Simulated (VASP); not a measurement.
# RbSr3 (Fm-3m) in VASP: settings compared

The runs below take RbSr3 through single point, with LDA, BLYP, PBEsol, r2SCAN.

Everything below comes from runs of VASP 6.6.1. Logs are shortened: lines on timing, memory, paths and dates and some standing lists are left out, and cuts for length are marked.

**1. The cell of the first run**

Symmetry: Fm-3m, No. 225, cubic system. The conventional cell has a = 9.935 Å, b = 9.935 Å, c = 9.935 Å, α = 90.00°, β = 90.00°, γ = 90.00°. Within 5.6 Å of Rb (site symmetry m-3m) lie 14 Sr at 4.30 to 4.97 Å. Sr (site symmetry -43m) has 4 Rb at 4.30 Å and 10 Sr at 4.30 to 4.97 Å within 5.6 Å. Sr (site symmetry m-3m) has 8 Sr at 4.30 Å and 6 Rb at 4.97 Å within 5.6 Å.

**2. Single point, LDA**

File INCAR:

```
  ALGO = Normal
  EDIFF = 1E-7
  ENCUT = 520
  ISIF = 2
  ISMEAR = -1
  LASPH = True
  LCHARG = False
  LREAL = False
  LWAVE = False
  NBANDS = 28
  NELM = 60
  PREC = Accurate
  SIGMA = 0.1
```

File KPOINTS:

```
k-points
0
Gamma
  4 4 4
```

File POSCAR:

```
RbSr3
1.0
    0.0000000000      4.9675100000      4.9675100000
    4.9675100000      0.0000000000      4.9675100000
    4.9675100000      4.9675100000      0.0000000000
Rb Sr
1 3
Direct
    0.0000000000      0.0000000000      0.0000000000
    0.2500000000      0.2500000000      0.2500000000
    0.7500000000      0.7500000000      0.7500000000
    0.5000000000      0.5000000000      0.5000000000
```

Potentials or basis: VASP PAW LDA potentials, release 64 (Rb_sv, Sr_sv).

The run is started by

```
$ cat potpaw_LDA.64/Rb_sv/POTCAR potpaw_LDA.64/Sr_sv/POTCAR > POTCAR
$ mpirun -np 1 vasp_std > vasp.out
```

OUTCAR:

```text
EDIFF = 1E-7
   ENCUT = 520
   ISIF = 2
   ISMEAR = -1
   LASPH = True
   LREAL = False
   NELM = 60
   PREC = Accurate

 ion  position               nearest neighbor table
   1  0.000  0.000  0.000-   3 4.30   3 4.30   3 4.30   2 4.30   2 4.30   2 4.30   3 4.30   2 4.30
                             4 4.97   4 4.97   4 4.97   4 4.97   4 4.97   4 4.97
   2  0.250  0.250  0.250-   1 4.30   1 4.30   1 4.30   4 4.30   4 4.30   4 4.30   4 4.30   1 4.30
                             3 4.97   3 4.97   3 4.97   3 4.97   3 4.97   3 4.97
   3  0.750  0.750  0.750-   4 4.30   4 4.30   4 4.30   1 4.30   1 4.30   1 4.30   4 4.30   1 4.30
                             2 4.97   2 4.97   2 4.97   2 4.97   2 4.97   2 4.97
   4  0.500  0.500  0.500-   2 4.30   2 4.30   2 4.30   3 4.30   3 4.30   3 4.30   3 4.30   2 4.30
                             1 4.97   1 4.97   1 4.97   1 4.97   1 4.97   1 4.97

  LATTYP: Found a face centered cubic cell.
 ALAT       =     9.9350200000

  Lattice vectors:

 A1 = (   0.0000000000,   4.9675100000,   4.9675100000)
 A2 = (   4.9675100000,   0.0000000000,   4.9675100000)
 A3 = (   4.9675100000,   4.9675100000,   0.0000000000)

Analysis of symmetry for initial positions (statically):
=====================================================================
 Subroutine PRICEL returns:
 Original cell was already a primitive cell.

 Routine SETGRP: Setting up the symmetry group for a
 face centered cubic supercell.

 Subroutine GETGRP returns: Found 48 space group operations
 (whereof 48 operations were pure point group operations)
 out of a pool of 48 trial point group operations.

The static configuration has the point symmetry O_h .

Analysis of symmetry for dynamics (positions and initial velocities):
=====================================================================
 Subroutine PRICEL returns:
 Original cell was already a primitive cell.

 Routine SETGRP: Setting up the symmetry group for a
 face centered cubic supercell.

 Subroutine GETGRP returns: Found 48 space group operations
 (whereof 48 operations were pure point group operations)
 out of a pool of 48 trial point group operations.

The dynamic configuration has the point symmetry O_h .

 Subroutine INISYM returns: Found 48 space group operations
 (whereof 48 operations are pure point group operations),
 and found     1 'primitive' translations

----------------------------------------------------------------------------------------

                                     Primitive cell

  volume of cell :     245.1581

  direct lattice vectors                    reciprocal lattice vectors
     0.000000000  4.967510000  4.967510000    -0.100654050  0.100654050  0.100654050
     4.967510000  0.000000000  4.967510000     0.100654050 -0.100654050  0.100654050
     4.967510000  4.967510000  0.000000000     0.100654050  0.100654050 -0.100654050

  length of vectors
     7.025120013  7.025120013  7.025120013     0.174337929  0.174337929  0.174337929

  position of ions in fractional coordinates (direct lattice)
     0.000000000  0.000000000  0.000000000
     0.250000000  0.250000000  0.250000000
     0.750000000  0.750000000  0.750000000
     0.500000000  0.500000000  0.500000000

  ion indices of the primitive-cell ions
   primitive index   ion index
                 1           1
                 2           2
                 3           3
                 4           4

----------------------------------------------------------------------------------------

 KPOINTS: k-points

Automatic generation of k-mesh.
 Grid dimensions read from file:
 generate k-points for:    4    4    4

 Generating k-lattice:

  Cartesian coordinates                     Fractional coordinates (reciprocal lattice)
    -0.025163513  0.025163513  0.025163513     0.250000000  0.000000000  0.000000000
     0.025163513 -0.025163513  0.025163513     0.000000000  0.250000000  0.000000000
     0.025163513  0.025163513 -0.025163513     0.000000000  0.000000000  0.250000000

  Length of vectors
     0.043584482  0.043584482  0.043584482

  Shift w.r.t. Gamma in fractional coordinates (k-lattice)
     0.000000000  0.000000000  0.000000000

 Subroutine IBZKPT returns following result:
 ===========================================

 Found      8 irreducible k-points:

 Following reciprocal coordinates:
            Coordinates               Weight
  0.000000  0.000000  0.000000      1.000000
  0.250000  0.000000  0.000000      8.000000
  0.500000  0.000000  0.000000      4.000000
  0.250000  0.250000  0.000000      6.000000
  0.500000  0.250000  0.000000     24.000000
 -0.250000  0.250000  0.000000     12.000000
  0.500000  0.500000  0.000000      3.000000
 -0.250000  0.500000  0.250000      6.000000
   k-points           NKPTS =      8   k-points in BZ     NKDIM =      8   number of bands    NBANDS=     28
   number of dos      NEDOS =    301   number of ions     NIONS =      4
   total plane-waves  NPLWV = 157464
   dimension x,y,z NGX =    54 NGY =   54 NGZ =   54
   dimension x,y,z NGXF=   108 NGYF=  108 NGZF=  108
   ions per type =               1   3
   NGX,Y,Z   is equivalent  to a cutoff of  12.78, 12.78, 12.78 a.u.
   NGXF,Y,Z  is equivalent  to a cutoff of  25.56, 25.56, 25.56 a.u.
 SYSTEM =  unknown system
   PREC   = accura    normal or accurate (medium, high low for compatibility)
   ISTART =      0    job   : 0-new  1-cont  2-samecut
   ICHARG =      2    charge: 1-file 2-atom 10-const
   ISPIN  =      1    spin polarized calculation?
   LNONCOLLINEAR =      F non collinear calculations
   LSORBIT =      F    spin-orbit coupling
   LASPH  =      T    aspherical Exc in radial PAW
   ENCUT  =  520.0 eV  38.22 Ry    6.18 a.u.  13.06 13.06 13.06*2*pi/ulx,y,z
   NELM   =     60;   NELMIN=  2; NELMDL= -5     # of ELM steps
   EDIFF  = 0.1E-06   stopping-criterion for ELM
   LREAL  =      F    real-space projection
   EDIFFG = 0.1E-05   stopping-criterion for IOM
   NSW    =      0    number of steps for IOM
   IBRION =     -1    ionic relax: 0-MD 1-quasi-New 2-CG
   NFREE  =      0    steps in history (QN), initial steepest desc. (CG)
   ISIF   =      2    stress and relaxation
   ISYM   =      2    0-nonsym 1-usesym 2-fastsym
   POTIM  = 0.5000    time-step for ionic-motion
   TEBEG  =    0.0;   TEEND  =   0.0 temperature during run
   PSTRESS=    0.0 pullay stress
   NELECT =      39.0000    total number of electrons
   NUPDOWN=      -1.0000    fix difference up-down
   EMIN   =  10.00;   EMAX   =-10.00  energy-range for DOS
   EFERMI =   0.00;   METHOD = LEGACY
   ISMEAR =    -1;   SIGMA  =   0.10  broadening in eV -4-tet -1-fermi 0-gaus
   EFERMI_NEDOS =   21; number of points for ismear=-14 and -15
   IALGO  =     38    algorithm
   IMIX   =      4    mixing-type and parameters
     AMIX     =   0.40;   BMIX     =  1.00
     AMIX_MAG =   1.60;   BMIX_MAG =  1.00
  volume/ion in A,a.u.               =      61.29       413.60
  Fermi-wavevector in a.u.,A,eV,Ry     =   0.887049  1.676280 10.705825  0.786856
  Thomas-Fermi vector in A             =   2.008296
   LORBIT       =      0    0 simple, 1 ext, 2 COOP (PROOUT), +10 PAW based schemes
   GGA     = CA    functional components
   LHFCALC =     F    Hartree Fock is set to
   AEXX    =    0.0000 exact exchange contribution
   IVDW    =     0    specifies the selected vdW correction
   LEPSILON=     F    determine dielectric tensor
   LRPA    =     F    only Hartree local field effects (RPA)
 non-spin polarized calculation
  energy-cutoff  :      520.00
  volume of cell :      245.16
 maximum number of plane-waves:      6638
 NGX is ok and might be reduce to    54
   NGX = 27   NGY = 27   NGZ = 27

 number of electron      39.0000000 magnetization

 Free energy of the ion-electron system (eV)
  ---------------------------------------------------
  ext. energy  EPLUGINS =         0.00000000
  ---------------------------------------------------
  free energy    TOTEN  =        -6.19361357 eV

  energy without entropy =       -6.05583197  energy(sigma->0) =       -6.12472277

 E-fermi :   0.9857     XC(G=0):  -7.1214

 val. band max:        0.9626274348   @ k =   0.2500   0.2500   0.0000
 cond. band min:       1.0378722529   @ k =  -0.2500   0.2500   0.0000
 fundamental gap:      0.0752448182
 Fermi energy:         0.9856762085

 k-point     1 :       0.0000    0.0000    0.0000
  band No.  band energies     occupation
      1     -35.9127      2.00000
      2     -35.9110      2.00000
      3     -35.7592      2.00000
      4     -26.9774      2.00000
      5     -17.9796      2.00000
      6     -17.9796      2.00000
[... 20 lines left out ...]
     27       3.3980      0.00000
     28       3.3981      0.00000

 k-point     2 :       0.2500    0.0000    0.0000
  band No.  band energies     occupation
      1     -35.9124      2.00000
      2     -35.9112      2.00000
      3     -35.7593      2.00000
      4     -26.9774      2.00000
      5     -17.9836      2.00000
      6     -17.9813      2.00000
[... 20 lines left out ...]
     27       3.0739      0.00000
     28       3.0739      0.00000

 k-point     3 :       0.5000    0.0000    0.0000
  band No.  band energies     occupation
      1     -35.9118      2.00000
      2     -35.9117      2.00000
      3     -35.7594      2.00000
      4     -26.9774      2.00000
      5     -17.9828      2.00000
      6     -17.9828      2.00000
[... 20 lines left out ...]
     27       2.5195      0.00000
     28       2.5195      0.00000

 k-point     4 :       0.2500    0.2500    0.0000
  band No.  band energies     occupation
      1     -35.9123      2.00000
      2     -35.9112      2.00000
      3     -35.7593      2.00000
      4     -26.9774      2.00000
      5     -17.9892      2.00000
      6     -17.9892      2.00000
[... 20 lines left out ...]
     27       3.1637      0.00000
     28       3.5360      0.00000

 k-point     5 :       0.5000    0.2500    0.0000
  band No.  band energies     occupation
      1     -35.9119      2.00000
      2     -35.9115      2.00000
      3     -35.7594      2.00000
      4     -26.9774      2.00000
      5     -17.9907      2.00000
      6     -17.9894      2.00000
[... 20 lines left out ...]
     27       2.6610      0.00000
     28       2.9153      0.00000

 k-point     6 :      -0.2500    0.2500    0.0000
  band No.  band energies     occupation
      1     -35.9120      2.00000
      2     -35.9115      2.00000
      3     -35.7594      2.00000
      4     -26.9774      2.00000
      5     -17.9890      2.00000
      6     -17.9838      2.00000
[... 20 lines left out ...]
     27       2.7841      0.00000
     28       3.1296      0.00000

 k-point     7 :       0.5000    0.5000    0.0000
  band No.  band energies     occupation
      1     -35.9120      2.00000
      2     -35.9115      2.00000
      3     -35.7594      2.00000
      4     -26.9774      2.00000
      5     -17.9958      2.00000
      6     -17.9958      2.00000
[... 20 lines left out ...]
     27       2.9592      0.00000
     28       2.9592      0.00000

 k-point     8 :      -0.2500    0.5000    0.2500
  band No.  band energies     occupation
      1     -35.9117      2.00000
      2     -35.9117      2.00000
      3     -35.7594      2.00000
      4     -26.9774      2.00000
      5     -17.9961      2.00000
      6     -17.9828      2.00000
[... 20 lines left out ...]
     27       2.5758      0.00000
     28       3.0437      0.00000

------------------------ aborting loop because EDIFF is reached ----------------------------------------

  FORCE on cell =-STRESS in cart. coord.  units (eV):
  Direction    XX          YY          ZZ          XY          YZ          ZX
  --------------------------------------------------------------------------------------
  -------------------------------------------------------------------------------------
  Total       -1.7530396     -1.7530396     -1.7530396      0.0000000      0.0000000     -0.0000000
  in kB      -11.4566080    -11.4566080    -11.4566080      0.0000000      0.0000000     -0.0000000
  external PRESSURE =     -11.4566080 kB  Pullay stress =       0.0000000 kB

 VOLUME and BASIS-vectors are now :
 -----------------------------------------------------------------------------
  energy-cutoff  :      520.00
  volume of cell :      245.16
      direct lattice vectors                 reciprocal lattice vectors
     0.000000000  4.967510000  4.967510000    -0.100654050  0.100654050  0.100654050
     4.967510000  0.000000000  4.967510000     0.100654050 -0.100654050  0.100654050
     4.967510000  4.967510000  0.000000000     0.100654050  0.100654050 -0.100654050

 POSITION                                       TOTAL-FORCE (eV/Angst)
 -----------------------------------------------------------------------------------
      0.00000      0.00000      0.00000         0.000000     -0.000000      0.000000
      2.48375      2.48375      2.48375        -0.000000     -0.000000     -0.000000
      7.45126      7.45126      7.45126         0.000000      0.000000      0.000000
      4.96751      4.96751      4.96751         0.000000     -0.000000      0.000000
 -----------------------------------------------------------------------------------
    total drift:                                0.000000      0.000000     -0.000000

  FREE ENERGIE OF THE ION-ELECTRON SYSTEM (eV)
  ---------------------------------------------------
  free  energy   TOTEN  =        -6.1936135738 eV

  energy  without entropy=       -6.0558319713  energy(sigma->0) =       -6.12472277
```

It took 65 s on 1 thread of Intel Xeon Platinum 8259CL at 2.50GHz (Skylake/Cascade Lake), shared host; peak memory 0.31 GiB.

Results:

| Property | Result |
| --- | --- |
| Free energy | -6.1936 eV |
| Pressure | -1.1 GPa |
| Band gap on the k mesh | zero (an odd number of electrons rules out a gap without spin polarisation) |

(Part 1 of 2 ends here.)

The gap in the log of VASP goes by the Fermi energy; the results here count the filled bands.